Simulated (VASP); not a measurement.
# TiOs (P1) in VASP: relaxation of cell and atoms with r2SCAN

Aim: the relaxation of cell and atoms of TiOs with r2SCAN.

Everything below comes from runs of VASP 6.6.1. Logs are shortened: lines on timing, memory, paths and dates and some standing lists are left out, and cuts for length are marked.

## (1) The cell of the first run

The typed cell holds 2 atoms: a = 3.080 Å, b = 3.080 Å, c = 3.080 Å, α = 90.00°, β = 90.00°, γ = 90.00°.

## (2) Relaxation of cell and atoms, r2SCAN

File POSCAR:

```
TiOs
1.0
    3.0800000000      0.0000000000      0.0000000000
    0.0000000000      3.0800000000      0.0000000000
    0.0000000000      0.0000000000      3.0800000000
Ti Os
1 1
Direct
    0.5140589700      0.4903482200      0.4933225200
   -0.0013696700     -0.0020674500      0.0031253400
```

File INCAR.step1:

```
SYSTEM = TiOs
ALGO = Normal
EDIFF = 1E-4
ENCUT = 600
GGA = PE
ISMEAR = -1
LASPH = .True.
LCHARG = .False.
LREAL = .False.
LWAVE = .True.
NELM = 100
PREC = Accurate
SIGMA = 0.05
```

File INCAR.step2:

```
SYSTEM = TiOs
ALGO = Normal
EDIFF = 1E-6
EDIFFG = -0.01
ENCUT = 600
IBRION = 2
ISIF = 3
ISMEAR = -1
ISTART = 1
LASPH = .True.
LCHARG = .False.
LMIXTAU = .True.
LREAL = .False.
LWAVE = .False.
METAGGA = R2SCAN
NELM = 100
NSW = 100
PREC = Accurate
SIGMA = 0.05
```

File KPOINTS:

```
k-points
0
Gamma
  7 7 7
  0 0 0
```

Potentials or basis: VASP PAW PBE potentials, release 64 (Ti_sv, Os).

Launch:

```bash
cat potpaw_PBE.64/Ti_sv/POTCAR potpaw_PBE.64/Os/POTCAR > POTCAR
cp INCAR.step1 INCAR
mpirun -np 1 vasp_std > vasp.out
cp INCAR.step2 INCAR
mpirun -np 1 vasp_std > vasp.out
```

OUTCAR:

```text
SYSTEM = TiOs
   EDIFF = 1E-6
   EDIFFG = -0.01
   ENCUT = 600
   IBRION = 2
   ISIF = 3
   ISMEAR = -1
   ISTART = 1
   LASPH = .True.
   LREAL = .False.
   METAGGA = R2SCAN
   NELM = 100
   NSW = 100
   PREC = Accurate

 ion  position               nearest neighbor table
   1  0.514  0.490  0.493-   2 2.61   2 2.64   2 2.64   2 2.66   2 2.67   2 2.69   2 2.70   2 2.73

   2  0.999  0.998  0.003-   1 2.61   1 2.64   1 2.64   1 2.66   1 2.67   1 2.69   1 2.70   1 2.73

  LATTYP: Found a simple cubic cell.
 ALAT       =     3.0800000000

  Lattice vectors:

 A1 = (   3.0800000000,   0.0000000000,   0.0000000000)
 A2 = (   0.0000000000,   3.0800000000,   0.0000000000)
 A3 = (   0.0000000000,   0.0000000000,   3.0800000000)

Analysis of symmetry for initial positions (statically):
=====================================================================
 Subroutine PRICEL returns:
 Original cell was already a primitive cell.

 Routine SETGRP: Setting up the symmetry group for a
 simple cubic supercell.

 Subroutine GETGRP returns: Found  1 space group operations
 (whereof  1 operations were pure point group operations)
 out of a pool of 48 trial point group operations.

The static configuration has the point symmetry C_1 .

Analysis of symmetry for dynamics (positions and initial velocities):
=====================================================================
 Subroutine PRICEL returns:
 Original cell was already a primitive cell.

 Routine SETGRP: Setting up the symmetry group for a
 simple cubic supercell.

 Subroutine GETGRP returns: Found  1 space group operations
 (whereof  1 operations were pure point group operations)
 out of a pool of 48 trial point group operations.

The dynamic configuration has the point symmetry C_1 .

 Subroutine INISYM returns: Found  1 space group operations
 (whereof  1 operations are pure point group operations),
 and found     1 'primitive' translations

----------------------------------------------------------------------------------------

                                     Primitive cell

  volume of cell :      29.2181

  direct lattice vectors                    reciprocal lattice vectors
     3.080000000  0.000000000  0.000000000     0.324675325  0.000000000  0.000000000
     0.000000000  3.080000000  0.000000000     0.000000000  0.324675325  0.000000000
     0.000000000  0.000000000  3.080000000     0.000000000  0.000000000  0.324675325

  length of vectors
     3.080000000  3.080000000  3.080000000     0.324675325  0.324675325  0.324675325

  position of ions in fractional coordinates (direct lattice)
     0.514058970  0.490348220  0.493322520
     0.998630330  0.997932550  0.003125340

  ion indices of the primitive-cell ions
   primitive index   ion index
                 1           1
                 2           2

----------------------------------------------------------------------------------------

 KPOINTS: k-points

Automatic generation of k-mesh.
 Grid dimensions read from file:
 generate k-points for:    7    7    7

 Generating k-lattice:

  Cartesian coordinates                     Fractional coordinates (reciprocal lattice)
     0.046382189  0.000000000  0.000000000     0.142857143  0.000000000  0.000000000
     0.000000000  0.046382189  0.000000000     0.000000000  0.142857143  0.000000000
     0.000000000  0.000000000  0.046382189     0.000000000  0.000000000  0.142857143

  Length of vectors
     0.046382189  0.046382189  0.046382189

  Shift w.r.t. Gamma in fractional coordinates (k-lattice)
     0.000000000  0.000000000  0.000000000

 Subroutine IBZKPT returns following result:
 ===========================================

 Found    172 irreducible k-points:

 Following reciprocal coordinates:
            Coordinates               Weight
  0.000000  0.000000  0.000000      1.000000
  0.142857  0.000000  0.000000      2.000000
  0.000000  0.142857  0.000000      2.000000
  0.000000  0.000000  0.142857      2.000000
  0.285714  0.000000  0.000000      2.000000
  0.000000  0.285714  0.000000      2.000000
[... 16 lines left out ...]
  0.000000 -0.285714  0.142857      2.000000
 -0.142857  0.000000  0.285714      2.000000
 [... further k-points ...]
   k-points           NKPTS =    172   k-points in BZ     NKDIM =    172   number of bands    NBANDS=     14
   number of dos      NEDOS =    301   number of ions     NIONS =      2
   total plane-waves  NPLWV =  21952
   dimension x,y,z NGX =    28 NGY =   28 NGZ =   28
   dimension x,y,z NGXF=    56 NGYF=   56 NGZF=   56
   ions per type =               1   1
   NGX,Y,Z   is equivalent  to a cutoff of  15.11, 15.11, 15.11 a.u.
   NGXF,Y,Z  is equivalent  to a cutoff of  30.23, 30.23, 30.23 a.u.
 SYSTEM =  TiOs
   PREC   = accura    normal or accurate (medium, high low for compatibility)
   ISTART =      1    job   : 0-new  1-cont  2-samecut
   ICHARG =      0    charge: 1-file 2-atom 10-const
   ISPIN  =      1    spin polarized calculation?
   LNONCOLLINEAR =      F non collinear calculations
   LSORBIT =      F    spin-orbit coupling
   LASPH  =      T    aspherical Exc in radial PAW
   ENCUT  =  600.0 eV  44.10 Ry    6.64 a.u.   6.15  6.15  6.15*2*pi/ulx,y,z
   NELM   =    100;   NELMIN=  2; NELMDL=  0     # of ELM steps
   EDIFF  = 0.1E-05   stopping-criterion for ELM
   LREAL  =      F    real-space projection
   EDIFFG = -.1E-01   stopping-criterion for IOM
   NSW    =    100    number of steps for IOM
   IBRION =      2    ionic relax: 0-MD 1-quasi-New 2-CG
   NFREE  =      1    steps in history (QN), initial steepest desc. (CG)
   ISIF   =      3    stress and relaxation
   ISYM   =      2    0-nonsym 1-usesym 2-fastsym
   POTIM  = 0.5000    time-step for ionic-motion
   TEBEG  =    0.0;   TEEND  =   0.0 temperature during run
   PSTRESS=    0.0 pullay stress
   NELECT =      20.0000    total number of electrons
   NUPDOWN=      -1.0000    fix difference up-down
   EMIN   =  10.00;   EMAX   =-10.00  energy-range for DOS
   EFERMI =   0.00;   METHOD = LEGACY
   ISMEAR =    -1;   SIGMA  =   0.05  broadening in eV -4-tet -1-fermi 0-gaus
   EFERMI_NEDOS =   21; number of points for ismear=-14 and -15
   IALGO  =     38    algorithm
   IMIX   =      4    mixing-type and parameters
     AMIX     =   0.40;   BMIX     =  1.00
     AMIX_MAG =   1.60;   BMIX_MAG =  1.00
  volume/ion in A,a.u.               =      14.61        98.59
  Fermi-wavevector in a.u.,A,eV,Ry     =   1.442782  2.726463 28.322167  2.081621
  Thomas-Fermi vector in A             =   2.561264
   LORBIT       =      0    0 simple, 1 ext, 2 COOP (PROOUT), +10 PAW based schemes
   METAGGA = R2SCAN    functional components
   LHFCALC =     F    Hartree Fock is set to
   AEXX    =    0.0000 exact exchange contribution
   IVDW    =     0    specifies the selected vdW correction
   LEPSILON=     F    determine dielectric tensor
   LRPA    =     F    only Hartree local field effects (RPA)
 conjugate gradient relaxation of ions
 non-spin polarized calculation
  energy-cutoff  :      600.00
  volume of cell :       29.22
 maximum number of plane-waves:       985
 NGX is ok and might be reduce to    28
   NGX = 13   NGY = 13   NGZ = 13

--------------------------------------- Ionic step        1  -------------------------------------------

 number of electron      20.0000001 magnetization

 Free energy of the ion-electron system (eV)
  ---------------------------------------------------
  ext. energy  EPLUGINS =         0.00000000
  ---------------------------------------------------
  free energy    TOTEN  =       -67.60409499 eV

  energy without entropy =      -67.60154407  energy(sigma->0) =      -67.60281953

------------------------ aborting loop because EDIFF is reached ----------------------------------------

  FORCE on cell =-STRESS in cart. coord.  units (eV):
  Direction    XX          YY          ZZ          XY          YZ          ZX
  --------------------------------------------------------------------------------------
  -------------------------------------------------------------------------------------
  Total        0.3186797      0.3270909      0.3252059     -0.0217886      0.0141187     -0.0280062
  in kB       17.4748275     17.9360549     17.8326876     -1.1947796      0.7741997     -1.5357208
  external PRESSURE =      17.7478567 kB  Pullay stress =       0.0000000 kB
[... 201 lines left out ...]
  energy  without entropy=      -67.6154355424  energy(sigma->0) =      -67.61674986

--------------------------------------- Ionic step        7  -------------------------------------------

 number of electron      20.0000001 magnetization

 Free energy of the ion-electron system (eV)
  ---------------------------------------------------
  ext. energy  EPLUGINS =         0.00000000
  ---------------------------------------------------
  free energy    TOTEN  =       -67.61809593 eV

  energy without entropy =      -67.61546129  energy(sigma->0) =      -67.61677861

 E-fermi :   9.1910     XC(G=0): -14.2089

 val. band max:        9.1907751430   @ k =   0.0000  -0.4286   0.4286
 cond. band min:       9.1911887568   @ k =   0.4286   0.4286   0.0000
 fundamental gap:      0.0004136138
 Fermi energy:         9.1909905786

 k-point     1 :       0.0000    0.0000    0.0000
  band No.  band energies     occupation
      1     -50.1838      2.00000
      2     -25.2755      2.00000
      3     -25.2753      2.00000
      4     -25.2750      2.00000
      5       0.3080      2.00000
      6       3.8658      2.00000
      7       3.8659      2.00000
      8       7.8394      2.00000
      9       7.8404      2.00000
     10       7.8443      2.00000
     11      11.3432      0.00000
     12      11.3434      0.00000
     13      13.0070      0.00000
     14      13.0104      0.00000
[... 375 lines left out ...]
 k-point    24 :      -0.1429    0.0000    0.2857
  band No.  band energies     occupation
      1     -50.1639      2.00000
      2     -25.4209      2.00000
      3     -25.3119      2.00000
      4     -25.2680      2.00000
      5       2.2802      2.00000
      6       4.8193      2.00000
      7       5.2700      2.00000
      8       7.1362      2.00000
      9       7.2571      2.00000
     10       8.3539      2.00000
     11      10.2240      0.00000
     12      10.4828      0.00000
     13      10.6582      0.00000
     14      11.6843      0.00000

 [... further k-points ...]
[... 5 lines left out ...]
  --------------------------------------------------------------------------------------
  -------------------------------------------------------------------------------------
  Total       -0.0109713     -0.0097788     -0.0100772      0.0045078     -0.0029626      0.0057664
  in kB       -0.5980832     -0.5330763     -0.5493422      0.2457350     -0.1615024      0.3143457
  external PRESSURE =      -0.5601672 kB  Pullay stress =       0.0000000 kB
[... 17 lines left out ...]
  FREE ENERGIE OF THE ION-ELECTRON SYSTEM (eV)
  ---------------------------------------------------
  free  energy   TOTEN  =       -67.6180959260 eV

  energy  without entropy=      -67.6154612891  energy(sigma->0) =      -67.61677861

 reached required accuracy - stopping structural energy minimisation
```

Wall time 24 min (1 thread of AMD EPYC 7R13 (Zen 3), shared host); peak memory 0.22 GiB.

What came out:

```
Free energy                            : -67.6181 eV
Relaxed volume                         : 14.70 Å³/atom
Relaxed cell                           : a = 3.086 Å, b = 3.086 Å, c = 3.086 Å, α = 89.99°, β = 90.02°, γ = 90.01°
Space group after relaxing (to 0.05 Å) : Pm-3m (No. 221)
Energy gained by relaxing              : 7.0 meV/atom
Ionic steps                            : 7
Pressure after relaxing                : -0.1 GPa
Band gap on the k mesh                 : none (metal or under the smearing width)
```

Step by step:
| step | energy change (eV) | largest force (eV/Å) | pressure (GPa) | volume (Å³) |
| --- | --- | --- | --- | --- |
| 1 | 0.0000 | 0.4398 | 1.77 | 29.22 |
| 2 | -0.0051 | 0.1179 | -4.56 | 29.91 |
| 3 | -0.0080 | 0.2309 | -2.27 | 29.64 |
| 4 | -0.0137 | 0.0456 | 0.72 | 29.30 |
| 5 | -0.0140 | 0.0074 | 0.19 | 29.36 |
| 6 | -0.0140 | 0.0114 | 0.09 | 29.37 |
| 7 | -0.0140 | 0.0009 | -0.06 | 29.39 |

Final structure:
```
Ti Os
1.0
     3.08607   -0.00033   -0.00042
    -0.00033    3.08603    0.00021
    -0.00042    0.00021    3.08605
Ti Os
1 1
Cartesian
  1.5623 1.5248 1.5374
  0.0188 3.0682 3.0809
```

Levels at points of the mesh, in eV from the Fermi level:
| k point | band 8 | band 9 | band 10 | band 11 | band 12 | band 13 |
| --- | --- | --- | --- | --- | --- | --- |
| (0.00, 0.00, 0.00) | -1.35 | -1.35 | -1.35 | 2.15 | 2.15 | 3.82 |

Caveat: the PAW data sets were made with another functional, which shifts forces and pressure a little.
